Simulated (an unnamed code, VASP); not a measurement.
## ThTi2O6 (ThTi2O6 (C2/m)): VASP beside the unnamed code

One calculation is typed for both programs; each brings its own data sets and cutoff. How far apart do they land? The cell is taken from a series of runs on this material, whose earlier steps may have relaxed or scaled it; both programs get it as it stands.

Method: plane waves, with VASP 6.6.1 beside it; single point at RPBE, in the unnamed code.

## Step 1: Starting point

The cell holds 108 atoms: 12 Th, 24 Ti and 72 O. Its edges and angles: a = 9.822 Å, b = 11.472 Å, c = 14.072 Å, α = 90.0°, β = 118.8°, γ = 90.0°. It derives from ThTi2O6 (C2/m), repeated 1×3×2. As first built, before any earlier steps moved the atoms: ThTi2O6, space group C2/m, measured structure (Crystallography Open Database), 1 x 3 x 2 conventional cells; every coordinate displaced by a Gaussian of 0.01 A.

## Step 2: VASP: single point, RPBE

A single point gives forces, pressure and levels at one fixed geometry, so differences don't come from the geometry; what else differs is listed under the comparison.

Lines of VASP's logs that name or quote its potential files are left out.

INCAR

```
SYSTEM = ThTi2O6
PREC = Accurate
ENCUT = 520
EDIFF = 1E-05
NELM = 200
ISMEAR = 0
SIGMA = 0.01
LREAL = Auto
ALGO = All
GGA = RP
NBANDS = 507
LASPH = .TRUE.
LORBIT = 11
LWAVE = .FALSE.
LCHARG = .FALSE.
ISIF = 2
```

POSCAR

```
ThTi2O6
1.0
    9.8220000000      0.0000000000      0.0000000000
    0.0000000000     11.4720000000      0.0000000000
   -6.7878400000      0.0000000000     12.3266500000
Th Ti O
12 24 72
Direct
    0.0007500000      0.0016000000      0.0011400000
    0.5009000000      0.1659800000      0.0001400000
    0.0000100000      0.0002600000      0.5002200000
    0.5025200000      0.1672000000      0.4998300000
    0.0020100000      0.3340600000      0.0002500000
    0.4991600000      0.5014700000      0.9995200000
    0.9995800000      0.3343100000      0.4990600000
    0.5007100000      0.4992700000      0.4998700000
    0.0001300000      0.6669200000      0.9986500000
    0.5001900000      0.8327800000      0.9997100000
    0.0006800000      0.6649500000      0.4996900000
    0.5004800000      0.8331800000      0.5003300000
    0.8218600000      0.0001500000      0.1971300000
    0.1791600000      0.0006000000      0.3026900000
    0.3215500000      0.1667100000      0.1967400000
    0.6797700000      0.1671100000      0.3034100000
    0.8215200000      0.9995700000      0.6967600000
    0.1784100000      0.0003500000      0.8013400000
    0.3213200000      0.1657700000      0.6965800000
    0.6759600000      0.1661500000      0.8020400000
    0.8207200000      0.3328100000      0.1974400000
    0.1773100000      0.3328100000      0.3030200000
    0.3217700000      0.5001900000      0.1973700000
    0.6792000000      0.5006700000      0.3034500000
    0.8210800000      0.3311100000      0.6977400000
    0.1769800000      0.3322000000      0.8027300000
    0.3213700000      0.5011100000      0.6976200000
    0.6782100000      0.5001400000      0.8022600000
    0.8210100000      0.6678400000      0.1965300000
    0.1779400000      0.6657200000      0.3017600000
[... 72 atom lines left out ...]
    0.4725600000      0.8333700000      0.6558000000
    0.5255600000      0.8318600000      0.8426700000
    0.6593300000      0.6669500000      0.5572200000
    0.3433200000      0.6650700000      0.9429100000
    0.1594100000      0.8339300000      0.5579500000
    0.8400300000      0.8325800000      0.9421600000
```

KPOINTS

```
Automatic mesh
0
Gamma
1 1 1
0 0 0
```

The projector-augmented-wave data sets are Th, Ti_sv and O (PBE family, release 64).

Run with:

```
export OMP_NUM_THREADS=5
mpirun -np 1 vasp_gam
```

Numbers of over 12 decimals in the logs are rounded to 6 here.

Log:

```text
[banner, memory and clock lines left out]
running    1 mpi-ranks, on    1 nodes
[...]
Offloading initialized ...    1 GPUs detected
[...]
|                                                                             |
|               ----> ADVICE to this user running VASP <----                  |
|                                                                             |
|     You enforced a specific xc type in the INCAR file but a different       |
|     [... a line on the potential file left out ...]
|     I HOPE YOU KNOW WHAT YOU ARE DOING!                                     |
|                                                                             |

 LDA part: xc-table for (Slater+PW92), standard interpolation
 POSCAR, INCAR and KPOINTS ok, starting setup
[...]
entering main loop
       N       E                     dE             d eps       ncg     rms           ort
DAV:   1     0.171941089073E+05    0.17194E+05   -0.48829E+05   507   0.209E+03
DAV:   2     0.403014601467E+04   -0.13164E+05   -0.12744E+05   507   0.621E+02
[...]
gam= 0.777 trial= 0.723  step=  0.8925 mean=  0.7225
CGA:  35    -0.946918386544E+03   -0.43176E-04   -0.44525E-04   507   0.908E-04  -0.159E-04
 gam= 0.820 g(H,U,f)=  0.859E-04 0.492E-05 0.405-102 ort(H,U,f) =-0.148E-04-0.104E-05 0.235-102
 gam= 0.820 trial= 0.740  step=  0.6677 mean=  0.7395
CGA:  36    -0.946918412525E+03   -0.25981E-04   -0.25978E-04   507   0.510E-04  -0.405E-07
 gam= 0.561 g(H,U,f)=  0.488E-04 0.214E-05 0.127E-86 ort(H,U,f) = 0.144E-05-0.148E-05 0.105E-85
 gam= 0.561 trial= 0.732  step=  0.7275 mean=  0.7323
CGA:  37    -0.946918431054E+03   -0.18530E-04   -0.18531E-04   507   0.304E-04   0.447E-06
 gam= 0.597 g(H,U,f)=  0.283E-04 0.216E-05 0.560E-76 ort(H,U,f) = 0.312E-06 0.135E-06 0.465E-74
 gam= 0.597 trial= 0.732  step=  0.7305 mean=  0.7318
CGA:  38    -0.946918442270E+03   -0.11216E-04   -0.11214E-04   507   0.208E-04  -0.216E-05
 gam= 0.683 g(H,U,f)=  0.201E-04 0.647E-06 0.225E-64 ort(H,U,f) =-0.198E-05-0.183E-06-0.263E-63
 gam= 0.683 trial= 0.732  step=  0.6595 mean=  0.7317
CGA:  39    -0.946918448556E+03   -0.62859E-05   -0.63681E-05   507   0.124E-04   0.228E-05
 gam= 0.598 g(H,U,f)=  0.121E-04 0.283E-06 0.435E-54 ort(H,U,f) = 0.240E-05-0.121E-06-0.369E-54
 gam= 0.598 trial= 0.724  step=  0.6104 mean=  0.7245
 final diagonalization occupied
   1 F= -.94691845E+03 E0= -.94691845E+03  d E =-.127535E-44
```

From OUTCAR (step 2):

```text
  FREE ENERGIE OF THE ION-ELECTRON SYSTEM (eV)
  ---------------------------------------------------
  free  energy   TOTEN  =      -946.9184485560 eV

  energy  without entropy=     -946.9184485560  energy(sigma->0) =     -946.91844856
```

This run has no spin polarisation, although Ti can carry a moment.

## Step 3: unnamed code: single point, RPBE

The unnamed code runs on its default PAW (the set named soft_2) files.

The same cell, functional and mesh now go to the unnamed code, which takes its cutoff from its data sets.

input.yaml

```yaml
crystal:
  lattice:
    - [9.822, 0.0, 0.0]
    - [0.0, 11.472, 0.0]
    - [-6.78784, 0.0, 12.32665]
  atoms:
    - { symbol: Th, position: [0.00075, 0.0016, 0.00114] }
    - { symbol: Th, position: [0.5009, 0.16598, 0.00014] }
    - { symbol: Ti, position: [0.82186, 0.00015, 0.19713] }
    - { symbol: Ti, position: [0.17916, 0.0006, 0.30269] }
    - { symbol: Ti, position: [0.32155, 0.16671, 0.19674] }
    - { symbol: Ti, position: [0.67977, 0.16711, 0.30341] }
    - { symbol: O, position: [0.79654, 0.16583, 0.20566] }
    - { symbol: O, position: [0.20117, 0.16665, 0.29446] }
    - { symbol: O, position: [0.29731, 0.00086, 0.20648] }
    - { symbol: O, position: [0.70137, 0.00015, 0.29442] }
    - { symbol: O, position: [0.97457, 0.99897, 0.15734] }
    - { symbol: O, position: [0.02558, 0.99937, 0.34436] }
    - { symbol: O, position: [0.475, 0.16717, 0.15758] }
    - { symbol: O, position: [0.52568, 0.16679, 0.3431] }
    - { symbol: O, position: [0.6604, 0.99963, 0.05901] }
    - { symbol: O, position: [0.33948, 0.00026, 0.44146] }
    - { symbol: O, position: [0.16028, 0.16647, 0.05954] }
    - { symbol: O, position: [0.83893, 0.16603, 0.44157] }
    - { symbol: Th, position: [1.0e-05, 0.00026, 0.50022] }
    - { symbol: Th, position: [0.50252, 0.1672, 0.49983] }
    - { symbol: Ti, position: [0.82152, 0.99957, 0.69676] }
    - { symbol: Ti, position: [0.17841, 0.00035, 0.80134] }
    - { symbol: Ti, position: [0.32132, 0.16577, 0.69658] }
    - { symbol: Ti, position: [0.67596, 0.16615, 0.80204] }
    - { symbol: O, position: [0.79781, 0.16438, 0.70602] }
    - { symbol: O, position: [0.2013, 0.16617, 0.7941] }
    - { symbol: O, position: [0.29735, 6.0e-05, 0.70511] }
    - { symbol: O, position: [0.70036, 0.99941, 0.79374] }
    - { symbol: O, position: [0.976, 0.00169, 0.65729] }
    - { symbol: O, position: [0.02646, 0.00074, 0.84264] }
[... 72 atom lines left out ...]
    - { symbol: O, position: [0.47256, 0.83337, 0.6558] }
    - { symbol: O, position: [0.52556, 0.83186, 0.84267] }
    - { symbol: O, position: [0.65933, 0.66695, 0.55722] }
    - { symbol: O, position: [0.34332, 0.66507, 0.94291] }
    - { symbol: O, position: [0.15941, 0.83393, 0.55795] }
    - { symbol: O, position: [0.84003, 0.83258, 0.94216] }
kpoints:
  mp_grid: { grid: [1, 1, 1] }
hamiltonian:
  xc: rpbe
scf:
  occupations: { method: fixed }
output:
  forces: true
  stress: true
  populations: intrinsic
  dos:
    method: { smearing: { sigma: 0.15 } }
    de: 0.1
    projected: { site_lists: { O: [O], Th: [Th], Ti: [Ti] } }
  eigenvalues: true
```

Run with:

```
dft run input.yaml --threads 4 --pin off --max-ram 8192MiB --backend cpu --events-out ev --progress --plain --runs-dir out
```

Log:

```text
Th: projections on atomic orbitals take those of the free atom [Xe 4f14 5d10] 5f0 6s2 6p6 6d2 7s2, of charge +0.00 (hamiltonian.pseudopotentials.projection_atoms); the dataset's partial waves leave at most 9.8e-5 of an orbital's norm unspanned inside its sphere
Engine: dft, aarch64-unknown-linux-gnu
Pseudopotentials: kind: paw
Pseudopotential: Th, paw, valence charge 12, recommended cutoff 420 eV (normal), Th.paw
Pseudopotential: Ti, paw, valence charge 12, recommended cutoff 420 eV (normal), Ti.paw
Pseudopotential: O, paw, valence charge 6, recommended cutoff 420 eV (normal), O.paw
Functional definition: RPBE
  parameter kappa = 0.804
  parameter beta = 0.066725
  exchange = rpbe_x(kappa = kappa, mu = beta*pi^2/3)
  correlation = pbe_c(beta = beta)
Crystal: 108 atoms, lattice volume = 1388.942 Å³
Basis set: ecut = 420 eV, 27193 PW (Γ), exchange–correlation on 144×160×192 points (8 copies of the dense FFT grid, shifted against one another)
Bands: 540, of which v1, the nominal top of the filled ones, is band 432 counted from 1 (431 counted from 0)
Symmetry: 1 space group operations
Space group: P1 (ITA 1), of the structure as read, at distance tolerance 1.1e-4 Å
k-points: 1
Non-local potential: Th, projectors of the file, l = 0: 3, l = 1: 2, l = 2: 2, l = 3: 3
Non-local potential: Ti, projectors of the file, l = 0: 3, l = 1: 2, l = 2: 3, l = 3: 1
Non-local potential: O, projectors of the file, l = 0: 2, l = 1: 2, l = 2: 1
PAW form: soft (Blöchl's): semilocal exchange-correlation on the pseudo side does not see the compensation charge
PAW frozen core: Th, regenerated for the run's functional, and the local potential with it (the file was generated under x = pbe(κ = 0.804, μ = 0.219515), c = pbe(β = 0.066725))
PAW frozen core: Ti, regenerated for the run's functional, and the local potential with it (the file was generated under x = pbe(κ = 0.804, μ = 0.219515), c = pbe(β = 0.066725))
PAW frozen core: O, regenerated for the run's functional, and the local potential with it (the file was generated under x = pbe(κ = 0.804, μ = 0.219515), c = pbe(β = 0.066725))
PAW one-centre angular grid: Th, 590 points (default); XC on 64 Gauss nodes
PAW one-centre angular grid: Ti, 590 points (default); XC on 64 Gauss nodes
PAW one-centre angular grid: O, 110 points (default); XC on 64 Gauss nodes
Initial density: superposition of atomic densities (neutral atoms: chi_scale 0, normalization atom), corrected by the library's trained network
Initial wavefunctions: pseudopotential atomic-orbital guess
Functional: x = rpbe, c = pbe(β = 0.066725)
SCF iter   1: F=—  HF=-260275.008396 eV  |F-HF|=—  |Δ(HF+E_count)|=         —  Δρ=4.28e-3  dr2=1.96e-1  ethr=1.77e-3  ⟨swp⟩=3.0  Hψ=1756  notcnv=0  defer=101
preconditioner: auto → Resta (q_TF=auto, 2.521 Å⁻¹)  ε∞=6.2  [insulator: Δε(μ)=3.308 eV  Ē_g=11.118 eV  n_scr=362 (ndim 8)  ℏωp=25.4 eV  f_vac=0.076  ε∞_Penn≈6.2]
SCF iter   2: F=—  HF=-260275.034183 eV  |F-HF|=—  |Δ(HF+E_count)|=   2.58e-2  Δρ=2.57e-3  dr2=4.68e-2  ethr=2.27e-5  ⟨swp⟩=2.0  Hψ=1030  notcnv=0  defer=106
SCF iter   3: F=—  HF=-260275.047567 eV  |F-HF|=—  |Δ(HF+E_count)|=   1.34e-2  Δρ=1.30e-3  dr2=2.09e-2  ethr=5.41e-6  ⟨swp⟩=2.0  Hψ=657  notcnv=0  defer=106
SCF iter   4: F=—  HF=-260275.054009 eV  |F-HF|=—  |Δ(HF+E_count)|=   6.44e-3  Δρ=3.15e-4  dr2=1.94e-3  ethr=2.42e-6  ⟨swp⟩=2.0  Hψ=657  notcnv=0  defer=106
SCF iter   5: F=—  HF=-260275.054882 eV  |F-HF|=—  |Δ(HF+E_count)|=   8.73e-4  Δρ=1.85e-4  dr2=5.50e-4  ethr=2.25e-7  ⟨swp⟩=2.0  Hψ=724  notcnv=0  defer=101
SCF iter   6: F=—  HF=-260275.055527 eV  |F-HF|=—  |Δ(HF+E_count)|=   6.45e-4  Δρ=9.91e-5  dr2=1.43e-4  ethr=6.37e-8  ⟨swp⟩=2.0  Hψ=754  notcnv=0  defer=101
SCF iter   7: F=—  HF=-260275.055694 eV  |F-HF|=—  |Δ(HF+E_count)|=   1.67e-4  Δρ=2.61e-5  dr2=1.08e-5  ethr=1.65e-8  ⟨swp⟩=2.0  Hψ=754  notcnv=0  defer=101
SCF iter   8: F=—  HF=-260275.057800 eV  |F-HF|=—  |Δ(HF+E_count)|=   2.11e-3  Δρ=2.64e-5  dr2=9.53e-6  ethr=1.25e-9  ⟨swp⟩=3.0  Hψ=936  notcnv=0  defer=101
SCF iter   9: F=—  HF=-260275.057800 eV  |F-HF|=—  |Δ(HF+E_count)|=   3.95e-7  Δρ=7.73e-6  dr2=4.87e-7  ethr=1.10e-9  ⟨swp⟩=2.0  Hψ=655  notcnv=0  defer=101
SCF iter  10: F=—  HF=-260275.057801 eV  |F-HF|=—  |Δ(HF+E_count)|=   7.78e-7  Δρ=2.80e-6  dr2=1.01e-7  ethr=1.16e-11  ⟨swp⟩=15.0  Hψ=2890  notcnv=0
SCF iter  11: F=-260275.057801 eV  HF=-260275.057801 eV  |F-HF|=3.77e-8  |Δ(HF+E_count)|=   6.20e-8  Δρ=2.22e-6  dr2=6.58e-8  ethr=1.16e-11  ⟨swp⟩=4.0  Hψ=1622  notcnv=0
SCF 1 converged in 11 iterations: F = -260275.057801 eV  dr2 = 6.58e-8
  greatest PAW one-centre occupation: 0.999 electrons in one spin orbital (limit 2), on the Ti atom at site 57 (counted from 0), in its partial waves of l = 0
SCF converged after 11 iterations
Free energy (F): -260275.057801 eV
[...]
atom  94  Ti    -0.66112719    -0.41368325    -0.60101851
  atom  95  Ti     0.93262670     0.04534437     0.15373320
  atom  96  Ti    -0.81050035     0.08702896    -1.28439353
  atom  97  O     -1.18809416     0.01652549     0.26615601
  atom  98  O      1.29107661     0.00126245    -0.06175698
  atom  99  O     -1.25359122     0.18258148     0.18148068
  atom 100  O      1.13436429     0.05896416    -0.21371392
  atom 101  O      1.42038567    -0.00701706    -1.65536555
  atom 102  O     -1.10177445     0.00825862     1.75326913
  atom 103  O      0.98315069    -0.04131788    -0.84205152
  atom 104  O     -1.14862055     0.01051516     1.24460414
  atom 105  O     -0.71947665    -0.17169603    -1.05614330
  atom 106  O      0.45481998     0.33195984     0.83251658
  atom 107  O     -0.79924842    -0.18893385    -0.95168437
  atom 108  O      0.88557506     0.12433724     1.44504174
  max |Σ_I F_I| component: 4.61e-5 eV/Å
--- Stress (GPa, compression-positive) ---
        5.662426       0.094270       2.644973
        0.094270       9.061856      -0.014875
        2.644972      -0.014875      10.838705
  P = ⅓ Tr σ = 8.5210 GPa (85.210 kbar)
--- Band table (eV) ---
  k-point 0: bands = [... 428 lower, 8.5764, 8.5897, 8.6147, 8.6280, 11.8987, 11.9130, 11.9277, 11.9545, ... 104 higher]
--- intrinsic populations: 108 sites ---
  site symbol       q [e]
     0     Th     10.7992
     1     Th     10.8050
     2     Ti     10.6765
     3     Ti     10.6776
     4     Ti     10.6785
     5     Ti     10.6778
     6      O      6.7275
     7      O      6.7282
     8      O      6.7313
     9      O      6.7272
    10      O      6.6227
    11      O      6.6342
    12      O      6.6283
    13      O      6.6266
    14      O      6.5645
    15      O      6.5676
    16      O      6.5556
    17      O      6.5643
    18     Th     10.8170
    19     Th     10.8011
    20     Ti     10.6751
    21     Ti     10.6791
    22     Ti     10.6792
    23     Ti     10.6764
[...]
100      O      6.6201
   101      O      6.6181
   102      O      6.6265
   103      O      6.6257
   104      O      6.5716
   105      O      6.5682
   106      O      6.5707
   107      O      6.5624
  spilling = -0.000000 (of n_electrons = 864.000000)
```

Elapsed: 35 s, on 4 threads of Arm Neoverse V2, shared host; peak memory 2.3 GiB.

Reading the cycles: dr2 is the Hartree energy of the density residual (eV), the measure of convergence; HF is the Harris–Foulkes estimate of the energy, which meets the free energy F at convergence.

## Step 4: Differences

Known differences besides the PAW data sets themselves: fixed occupations in the unnamed code, narrow Gaussian smearing in VASP; the cutoff is 420 eV in the unnamed code and 520 eV in VASP (PREC = Accurate, projectors in real space); the unnamed code makes its cores anew for this functional, VASP keeps those of its PBE data sets. Total energies have different zeros and are not compared.

Compared:

| quantity | unnamed code | VASP | difference |
| --- | --- | --- | --- |
| pressure (GPa) | 8.52 | 8.94 | -0.41 |
| gap on the k mesh (eV) | 3.271 | 3.252 | +0.019 |

Forces on 10 of the 108 atoms, picked by the larger force of the two programs (eV/Å; atoms numbered as in POSCAR):

| atom | unnamed code x, y, z | VASP x, y, z |
| --- | --- | --- |
| O47 | -0.894, 0.045, -1.619 | -0.901, 0.048, -1.667 |
| O70 | 0.982, -0.060, 1.676 | 0.990, -0.062, 1.727 |
| O72 | 0.954, -0.283, 1.563 | 0.959, -0.288, 1.613 |
| O78 | -1.768, -0.105, 1.223 | -1.806, -0.108, 1.249 |
| O79 | 1.261, 0.015, -1.396 | 1.298, 0.011, -1.428 |
| O84 | 1.024, -0.150, 1.497 | 1.031, -0.158, 1.544 |
| O89 | 1.215, 0.006, -1.384 | 1.254, 0.005, -1.415 |
| O91 | 1.291, -0.027, -1.396 | 1.330, -0.030, -1.432 |
| O101 | 1.420, -0.007, -1.655 | 1.457, -0.005, -1.690 |
| O102 | -1.102, 0.008, 1.753 | -1.135, 0.007, 1.784 |

The forces differ by 21 meV/Å r.m.s., which is 2.6 % of the r.m.s. force of 0.81 eV/Å (both taken over all components).

## Step 5: Outcome

```yaml
r_m_s_force_difference_single_point_rpbe: 2.6 % of the r.m.s. force
```

What this shows: The r.m.s. force difference is 2.6 % of the r.m.s. force (single point, RPBE), within the 3 % picked in this series as the mark of a large difference. How closely two codes agree says nothing of how well the functional describes the real material.

[Lines on the potential files, build, host, timing and source positions are cut from VASP's logs without a mark.]

[Logs are printed without paths, hosts, clocks, repeated set-up lines and the standing remarks that a program may print on its own settings, such as how far it seeks lower states.]

[Hosts, paths, dates, database ids (printed as entryN), source tags and the programs' standing remarks are cut or masked in the printed files.]
